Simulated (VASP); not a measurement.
# Shielding tensors and field gradients of MgF2 (Sellaite)

What are the shielding tensors of MgF2 (Sellaite)? The cell is of the rutile type, one of the forms listed for this formula, which need not be the common one. The start is a cell from a database of measured crystal structures.

Program: VASP 6.6.1. Level of theory: PBE; plane waves and PAW (Mg, F), in the first sound run; inputs show where later runs differ. Results are calculated unless marked as measured.

Most raw output is cut from this account.

## (1) Set-up

The structure is tetragonal, space group P4_2/mnm (No. 136). Conventional cell: a = 4.625 Å, b = 4.625 Å, c = 3.052 Å, α = 90.00°, β = 90.00°, γ = 90.00°. Nearest to Mg lie 6 F at 1.98 to 2.00 Å. Nearest to F lie 3 Mg at 1.98 to 2.00 Å. Farther neighbours and most contacts between anions are not listed.

## (2) Ground state

A ground-state run shows first whether the cell has a gap, which the next steps need; its size sets how fine their mesh has to be.

Input file INCAR:

```
SYSTEM = MgF2
PREC = Accurate
ENCUT = 520
EDIFF = 1E-07
NELM = 100
ISMEAR = 0
SIGMA = 0.01
LREAL = .FALSE.
ALGO = Normal
GGA = PE
NBANDS = 22
LORBIT = 11
LWAVE = .FALSE.
LCHARG = .FALSE.
KPAR = 2
```

Input file POSCAR:

```
MgF2
1.0
    4.6250000000      0.0000000000      0.0000000000
    0.0000000000      4.6250000000      0.0000000000
    0.0000000000      0.0000000000      3.0520000000
Mg F
2 4
Direct
    0.5000000000      0.5000000000      0.5000000000
    0.0000000000      0.0000000000      0.0000000000
    0.8030000000      0.1970000000      0.5000000000
    0.6970000000      0.6970000000      0.0000000000
    0.1970000000      0.8030000000      0.5000000000
    0.3030000000      0.3030000000      0.0000000000
```

Input file KPOINTS:

```
Automatic mesh
0
Gamma
4 4 6
0 0 0
```

Potentials, in the order of the species: Mg and F (PBE family, release 64).

Command:

```sh
$ mpirun -np 2 vasp_std
```

Run time: 20 s. Hardware: 2 MPI ranks of AMD EPYC 7R43, shared host; peak memory 0.31 GiB.

The gap is read on the k-mesh alone, so it is an upper bound where the band edges lie off the mesh.

A gap read on the k-mesh alone can miss the band edges.

Numbers from this step:

| Item | Value |
| --- | --- |
| free energy (TOTEN) | -31.51 eV |
| Fermi energy | -1.149 eV |
| pressure | 3.683 GPa |
| gap on the k-mesh | 7.091 eV |
| least direct gap on the k-mesh | 7.091 eV |

The cell has a gap of 7.09 eV on this mesh and a pressure of +3.7 GPa, which holds the misfit of the given cell and coordinates with this functional, and any error of cutoff, mesh and data sets.

## (3) Shielding tensors

This step: chemical shifts by linear response (GIPAW), PBE; plane waves and PAW (Mg, F) (VASP 6.6.1).

LCHIMAG computes the induced currents by linear response. It needs tightly converged orbitals and a cutoff well above the default; LEFG adds the field gradients at no cost.

Input file INCAR:

```
SYSTEM = MgF2
PREC = Accurate
ENCUT = 560
EDIFF = 1E-09
NELM = 100
ISMEAR = 0
SIGMA = 0.01
LREAL = .FALSE.
ALGO = Normal
GGA = PE
NBANDS = 22
LWAVE = .FALSE.
LCHARG = .FALSE.
KPAR = 2
LCHIMAG = .TRUE.
LEFG = .TRUE.
DQ = 0.001
ICHIBARE = 1
LNMR_SYM_RED = .TRUE.
```

POSCAR is that of step 2.

Input file KPOINTS:

```
Automatic mesh
0
Gamma
4 4 8
0 0 0
```

Command:

```sh
$ mpirun -np 2 vasp_std
```

Wall time 11 min (2 MPI ranks); peak memory 0.66 GiB.

This step gave:

| Item | Value |
| --- | --- |
| Fermi energy | -1.150 eV |
| pressure | 3.672 GPa |

Valence and core; the G = 0 term is that of a spherical sample. NMR shielding, by row:

```csv
atom,isotropic shielding (ppm),span (ppm),skew,isotropic shielding without the G = 0 term (ppm)
Mg1,577.5,12.66,-0.3805,569.1
Mg2,577.5,12.66,-0.3805,569.1
F3,362.1,34.41,0.1601,353.7
F4,362.1,34.41,0.1601,353.7
F5,362.1,34.41,0.1601,353.7
F6,362.1,34.41,0.1601,353.7
```

Ordered as |Vzz| ≥ |Vxx| ≥ |Vyy|, the program's way. Electric field gradients, by row:

```csv
atom,Vxx (V/Å²),Vyy (V/Å²),Vzz (V/Å²),asymmetry
Mg1,-4.821,-1.636,6.457,0.493
Mg2,-4.821,-1.636,6.457,0.493
F3,32,16.13,-48.12,0.33
F4,32,16.13,-48.12,0.33
F5,32,16.13,-48.12,0.33
F6,32,16.13,-48.12,0.33
```

## (4) Another functional

This step: chemical shifts by linear response (GIPAW), LDA; plane waves and PAW (Mg, F) (VASP 6.6.1).

The functional is changed, to see how much the shieldings depend on it.

INCAR, as its differences from that of step 3:

```diff
@@ -9,3 +9,3 @@
 ALGO = Normal
-GGA = PE
+GGA = CA
 NBANDS = 22
```

POSCAR is that of step 3.

KPOINTS is that of step 3.

Command:

```sh
$ mpirun -np 2 vasp_std
```

The job ended after 10 min (2 MPI ranks; peak memory 0.66 GiB; 20 min of CPU time).

The PAW data sets were made with PBE, though LDA sets exist; this is a small mismatch.

Numbers from this step:

- free energy (TOTEN): -34.83 eV
- Fermi energy: -1.498 eV
- pressure: -4.843 GPa
- gap on the k-mesh: 6.772 eV
- least direct gap on the k-mesh: 6.772 eV

Valence and core; the G = 0 term is that of a spherical sample. NMR shielding, by row:

```csv
atom,isotropic shielding (ppm),span (ppm),skew,isotropic shielding without the G = 0 term (ppm)
Mg1,572,12.83,-0.4203,563.5
Mg2,572,12.83,-0.4203,563.5
F3,349.2,35.85,0.1626,340.6
F4,349.2,35.85,0.1626,340.6
F5,349.2,35.85,0.1626,340.6
F6,349.2,35.85,0.1626,340.6
```

Ordered as |Vzz| ≥ |Vxx| ≥ |Vyy|, the program's way. Electric field gradients, by row:

```csv
atom,Vxx (V/Å²),Vyy (V/Å²),Vzz (V/Å²),asymmetry
Mg1,-4.913,-1.693,6.606,0.487
Mg2,-4.913,-1.693,6.606,0.487
F3,32.2,16.32,-48.52,0.327
F4,32.2,16.32,-48.52,0.327
F5,32.2,16.32,-48.52,0.327
F6,32.2,16.32,-48.52,0.327
```

Against the first shielding run the largest change is -13.0 ppm, on F3.

## (5) Summary

This step: chemical shifts by linear response (GIPAW), PBE, LDA; plane waves and PAW (VASP 6.6.1).

Derived from the runs above.

Isotropic shieldings. Cost is wall time times ranks on a shared host. Shieldings by setting:

```csv
run,ENCUT (eV),k mesh,"Mg1, Wyckoff letter a (ppm)","F3, Wyckoff letter f (ppm)",cost (core minutes)
first shielding run,560,4x4x8,577.5,362.1,21.24
another functional,560,4x4x8,572,349.2,19.97
```

## (6) Results

```yaml
mg_isotropic_shielding: 577.5 ppm
f_isotropic_shielding: 362.1 ppm
```

At PBE, in the first shielding run, the isotropic shieldings are Mg 577.5 ppm; F 362.1 ppm. In the first shielding run the widest tensor is that of F3, with a span (largest less smallest principal value) of 34.4 ppm. The largest field gradient of that run is Vzz = -48.1 V/Å² at F3. Against the first shielding run, the one with another functional moves the shieldings by at most 13 ppm. Shifts were not obtained, since a shift is the shielding of a reference compound, computed alike, less these values. The G = 0 term is the part set by the sample's shape, taken here for a sphere. No finer mesh was run, so convergence in it isn't shown. VASP's guide advises LASPH and NLSPLINE for shieldings, which this input doesn't set; the effect wasn't tested. Where the functional isn't the one that the data sets were made with, the shieldings hold that mismatch too. The cell is of the rutile type, one of the forms listed for this formula, which need not be the common one. The given cell is kept, although it stands at +3.7 GPa at PBE and ENCUT = 560 eV, which holds the mismatch of the given cell with this functional, any error of the entry itself and any basis-set error.

[Lines on the potential files, build, host, timing and source positions are cut from VASP's logs without a mark.]

[Logs are printed without paths, hosts, clocks, repeated set-up lines and the standing remarks that a program may print on its own settings, such as how far it seeks lower states.]

[Hosts, paths, dates, database ids (printed as entryN), source tags and the programs' standing remarks are cut or masked in the printed files.]
